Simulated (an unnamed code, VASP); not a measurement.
# Cross-check of CoSi2 between VASP and the unnamed code, part 2 of 2

Aim: how closely do two programs agree when they are given the same cell, functional and k mesh? The cell is taken from a series of runs on this material, whose earlier steps may have relaxed, scaled, displaced or heated it; both programs get it as it stands.

VASP 6.6.1 and the unnamed code.

So far: Set-up; VASP: zone-centre phonons, PBEsol.

## (3) the unnamed code: zone-centre phonons, PBEsol

Level of this step: the unnamed code beside VASP: Kohn-Sham DFT, plane waves, PBEsol (unnamed code).

The unnamed code runs on its PAW soft_1 files.

The same cell, functional, mesh and smearing now go to the unnamed code, which takes its cutoff from its data sets.

input.yaml reads:

```yaml
crystal:
  lattice:
    - [0.0668633888, 2.6700129122, 2.6700129122]
    - [2.6700129122, 0.0668633888, 2.6700129122]
    - [2.6700129122, 2.6700129122, 0.0668633888]
  atoms:
    - { symbol: Si, position: [0.2463463945, 0.2463463945, 0.2463463945] }
    - { symbol: Si, position: [0.7536536055, 0.7536536055, 0.7536536055] }
    - { symbol: Co, position: [0.0, 0.0, 0.0] }
kpoints:
  mp_grid: { grid: [16, 16, 16] }
hamiltonian:
  xc: pbesol
  pseudopotentials: { kind: paw, paw: { folder: soft_1 }, xc_functional: pbe }
scf:
  occupations: { method: methfessel_paxton, width: 0.2 }
output:
  eigenvalues: true
phonons:
  method: dfpt
```

Command:

```sh
> dft run input.yaml --threads 4 --pin off --max-ram 10240MiB --backend cpu --events-out ev --progress --plain --runs-dir out
```

Numbers of over 12 decimals in the logs are rounded to 6 here.

The log of the run:

```text
Engine: dft, x86_64-unknown-linux-gnu
Pseudopotentials: kind: paw
Pseudopotential: Si, paw, valence charge 4, recommended cutoff 420 eV (normal), soft_1/Si.paw
Pseudopotential: Co, paw, valence charge 17, recommended cutoff 420 eV (normal), soft_1/Co.paw
Functional definition: PBEsol
  exchange = pbesol_x
  correlation = pbesol_c
Crystal: 3 atoms, lattice volume = 36.639 Å³
Basis set: ecut = 420 eV, 713 PW (Γ), exchange–correlation on 54×54×54 points (8 copies of the dense FFT grid, shifted against one another)
Bands: 17, of which v1, the nominal top of the filled ones, is band 13 counted from 1 (12 counted from 0)
Symmetry: 12 space group operations
k-points: 1098 of 4096 (irreducible under 2 space group operations, time reversal used)
Non-local potential: Si, projectors of the file, l = 0: 2, l = 1: 2, l = 2: 1
Non-local potential: Co, projectors of the file, l = 0: 3, l = 1: 2, l = 2: 3, l = 3: 1
PAW form: soft (Blöchl's): semilocal exchange-correlation on the pseudo side does not see the compensation charge
PAW frozen core: Si, regenerated for the run's functional, and the local potential with it (the file was generated under x = pbe(κ = 0.804, μ = 0.219515), c = pbe(β = 0.066725))
PAW frozen core: Co, regenerated for the run's functional, and the local potential with it (the file was generated under x = pbe(κ = 0.804, μ = 0.219515), c = pbe(β = 0.066725))
PAW one-centre angular grid: Si, 110 points (default); XC on 64 Gauss nodes
PAW one-centre angular grid: Co, 590 points (default); XC on 64 Gauss nodes
Initial density: superposition of atomic densities (chi_scale 0.1, normalization cell, long waves kept (reshape's long-wave potential 0.00 eV rms))
Initial wavefunctions: pseudopotential atomic-orbital guess
Functional: x = pbesol(κ = 0.804, μ = 0.123457), c = pbesol(β = 0.046)
SCF iter   1: F=—  HF=-6338.889561 eV  |F-HF|=—  |Δ(HF+E_count)|=         —  Δρ=1.36e-1  dr2=7.60e0  ethr=3.10e-3  ⟨swp⟩=5.1  Hψ=95474  notcnv=0
preconditioner: auto → Kerker (q_TF=auto, 2.560 Å⁻¹)  [metal: Δε(μ)=0.005 eV  Ē_g=9.064 eV  σ=0.200 eV  W_gap=0.02  n_scr=14 (ndim 8)  ℏωp=25.3 eV  f_vac=0.000  D(μ)=0.79/eV (n_scr^D=0)]
SCF iter   2: F=—  HF=-6338.177269 eV  |F-HF|=—  |Δ(HF+E_count)|=   7.12e-1  S|Δr|=    0.00e0  Δρ=5.92e-2  dr2=1.98e0  ethr=3.10e-3  ⟨swp⟩=2.8  Hψ=39516  notcnv=0  defer=211
SCF iter   3: F=—  HF=-6337.717887 eV  |F-HF|=—  |Δ(HF+E_count)|=   4.59e-1  S|Δr|=    0.00e0  Δρ=2.10e-2  dr2=2.24e-1  ethr=3.10e-3  ⟨swp⟩=2.1  Hψ=32314  notcnv=0  defer=211
SCF iter   4: F=—  HF=-6337.690385 eV  |F-HF|=—  |Δ(HF+E_count)|=   2.75e-2  S|Δr|=    0.00e0  Δρ=9.74e-3  dr2=2.50e-2  ethr=8.96e-4  ⟨swp⟩=1.2  Hψ=27631  notcnv=0  defer=186
SCF iter   5: F=—  HF=-6337.689673 eV  |F-HF|=—  |Δ(HF+E_count)|=   7.11e-4  S|Δr|=    0.00e0  Δρ=3.41e-3  dr2=5.39e-3  ethr=9.99e-5  ⟨swp⟩=1.1  Hψ=19150  notcnv=0  defer=182
SCF iter   6: F=—  HF=-6337.688919 eV  |F-HF|=—  |Δ(HF+E_count)|=   7.54e-4  S|Δr|=    0.00e0  Δρ=9.04e-4  dr2=4.78e-4  ethr=2.16e-5  ⟨swp⟩=1.0  Hψ=18639  notcnv=0  defer=182
SCF iter   7: F=—  HF=-6337.688892 eV  |F-HF|=—  |Δ(HF+E_count)|=   2.67e-5  S|Δr|=    0.00e0  Δρ=1.39e-4  dr2=1.16e-5  ethr=1.91e-6  ⟨swp⟩=2.2  Hψ=27894  notcnv=0  defer=182
SCF iter   8: F=—  HF=-6337.688892 eV  |F-HF|=—  |Δ(HF+E_count)|=   3.23e-7  S|Δr|=    0.00e0  Δρ=1.66e-5  dr2=1.31e-7  ethr=4.65e-8  ⟨swp⟩=2.1  Hψ=23489  notcnv=0  defer=182
SCF iter   9: F=—  HF=-6337.688892 eV  |F-HF|=—  |Δ(HF+E_count)|=   7.27e-7  S|Δr|=    0.00e0  Δρ=4.52e-6  dr2=5.74e-9  ethr=5.26e-10  ⟨swp⟩=2.0  Hψ=27594  notcnv=0  defer=182
SCF iter  10: F=—  HF=-6337.688892 eV  |F-HF|=—  |Δ(HF+E_count)|=  6.33e-10  S|Δr|=    0.00e0  Δρ=4.39e-7  dr2=6.95e-11  ethr=2.29e-11  ⟨swp⟩=2.3  Hψ=29101  notcnv=0  defer=182
SCF iter  11: F=-6337.688892 eV  HF=-6337.688892 eV  |F-HF|=1.82e-12  |Δ(HF+E_count)|=  2.18e-11  S|Δr|=    0.00e0  Δρ=7.88e-8  dr2=1.93e-12  ethr=1.00e-12  ⟨swp⟩=6.8  Hψ=85394  notcnv=0
SCF 1 converged in 11 iterations: F = -6337.688892 eV  dr2 = 1.93e-12
  greatest PAW one-centre occupation: 1.000 electrons in one spin orbital (limit 2), on the Co atom at site 2 (counted from 0), in its partial waves of l = 1
DFPT response loops at Γ: preconditioner auto → Kerker (q_TF=auto, 2.560 Å⁻¹) (partly filled bands, converged f_vac=0.000); β = 1.00, the filter's whole step (`scf.mixing.beta` (0.50) is not read by the response loops under this deck's `scf.mixing.preconditioner`; to damp them name `kerker` or `kerker_dos`, under which they read `scf.mixing.beta`, and type it under 1.00, their step now; both keys bind the ground state too); Broyden in place of MSR1
SCF converged after 11 iterations
Stability not checked: this state was not tested for a lower state beside it, because cold or Methfessel-Paxton smearing, or corrected tetrahedra, fill the levels in a way that the test cannot read (fill_not_monotonic; see scf.lower_state_search)
Free energy (F): -6337.688892 eV
Harris-Foulkes:  -6337.688892 eV  (|F-HF|=1.82e-12)
Internal energy: -6337.689522 eV  (E = F + TS)
E sigma→0 (E₀):  -6337.689049 eV
Entropy (-TS):   0.000630 eV (0.210 meV/atom)
Fermi energy:    13.541881 eV
--- Per-component energies (eV) ---
  E_band       = -269.299719
  E_kinetic    = 387.574238
  E_local      = -3856.566753  (includes V_loc(G=0)·N_el)
  E_nonlocal   = 481.743178
  E_hartree    = 1751.172295
  E_xc         = -209.538132
  E_vxc        = -222.122697  (∫ρ·V_xc dr)
  E_paw        = -2536.891189  (= ΣΔE_a)
  E_vpaw       = -562.272368  (= ΣTr[D̂ρ^β])
  E_aug_tail   = 0.000032  (compensation charges beyond the density's cutoff)
  E_ewald      = -2355.434732
  E_core_change = 0.251541  (= ΣΔE_core)
  E_smearing   = 0.000630  (= −TS)
  E_closure    = -0.000000  (closes the sum)
  Σ components = -6337.688892   (vs F -6337.688892, Δ=0.00e0)
--- Band table (eV; the first three rows and the last of 1098) ---
  k-point 0: bands = [... 9 lower, 11.4874, 14.6542, 16.6071, 16.9413, 17.2471, 17.2471, 17.2780, 17.2780]
  k-point 1: bands = [... 9 lower, 11.4687, 14.7272, 15.8734, 16.3604, 16.6886, 17.4481, 17.8653, 18.4222]
  k-point 2: bands = [... 9 lower, 11.4227, 14.5069, 15.1045, 15.9370, 16.1415, 17.9570, 18.1623, 18.7570]
  k-point 1097: bands = [... 9 lower, 11.7398, 11.7398, 13.1950, 13.1950, 16.8081, 17.3848, 17.3848, 18.5229]
--- Phonons (Γ-DFPT): 2 representative perturbations + reference, on 1098 of 4096 k-points (Σ response iterations 6) ---
  k mesh reduced under 2 symmetry operations, with k and −k counted as one. Each operation leaves every solved perturbation unchanged. A smaller set is not used because it would not reduce the number of displacements times k-points to solve
  ASR residual: 2.613e-5 → 0.000e0 eV/Å²; symmetrization residual: 4.437e-7 eV/Å²
  ASR residual per site (eV/Å²): 1.67e-5 1.67e-5 2.61e-5
  Γ frequencies (cm⁻¹): 0.00 0.00 0.00 344.11 346.52 363.36 363.36 364.84 364.84
  non-analytic LO–TO correction: not included (Born effective charges unavailable; polar crystals: no LO–TO splitting at Γ)
```

Elapsed: 2.5 min, on 4 threads of Intel Xeon at 2.50GHz (Skylake/Cascade Lake), shared host; peak memory 2.1 GiB.

Reading the cycles: dr2 is the Hartree energy of the density residual (eV), the measure of convergence; HF is the Harris–Foulkes estimate of the energy, which meets the free energy F at convergence.

## (4) Side by side

Known differences besides the potentials themselves: the data sets hold 25 valence electrons in the unnamed code (on its PAW soft_1 files) and 17 in VASP; the cutoff is 420 eV in the unnamed code and 600 eV in VASP; the unnamed code makes its cores anew for this functional, VASP keeps those of its PBE data sets. Total energies have different zeros and are not compared.

Compared:

```csv
quantity,unnamed code,VASP,difference
optical mode 1 (cm⁻¹),344.1,346.4,-0.67 %
optical mode 2 (cm⁻¹),346.5,347.2,-0.19 %
optical mode 3 to 4 (cm⁻¹),363.4,364.4,-0.29 %
optical mode 5 to 6 (cm⁻¹),364.8,367.0,-0.58 %
```

Modes are paired by rising frequency, not by their patterns, so a pair may set unlike modes beside each other; they are those without the splitting of longitudinal modes.

## (5) Results

* r.m.s. difference of the optical zone-centre modes, each program's sorted by frequency (zone-centre phonons, PBEsol): 1.7 cm⁻¹
* difference in optical mode 1 (zone-centre phonons, PBEsol): -0.7 %

**Reading.** The r.m.s. difference of the optical zone-centre modes, each program's sorted by frequency is 1.7 cm⁻¹ (zone-centre phonons, PBEsol). The data sets hold unlike numbers of valence electrons (25 in the unnamed code and 17 in VASP), so part of the differences may come from the potentials. Among the rows given in per cent, the largest difference of the zone-centre phonons, PBEsol pair is in optical mode 1, -0.7 %. Such differences can come from data sets, numerical settings and the points named under the comparisons, not from the functional's error against experiment.

[Lines on the potential files, build, host, timing and source positions are cut from VASP's logs without a mark.]

[Logs are printed without paths, hosts, clocks, repeated set-up lines and the standing remarks that a program may print on its own settings, such as how far it seeks lower states.]

[Hosts, paths, dates, database ids (printed as entryN), source tags and the programs' standing remarks are cut or masked in the printed files.]

[VASP runs that did not converge can be left out without a line of their own.]
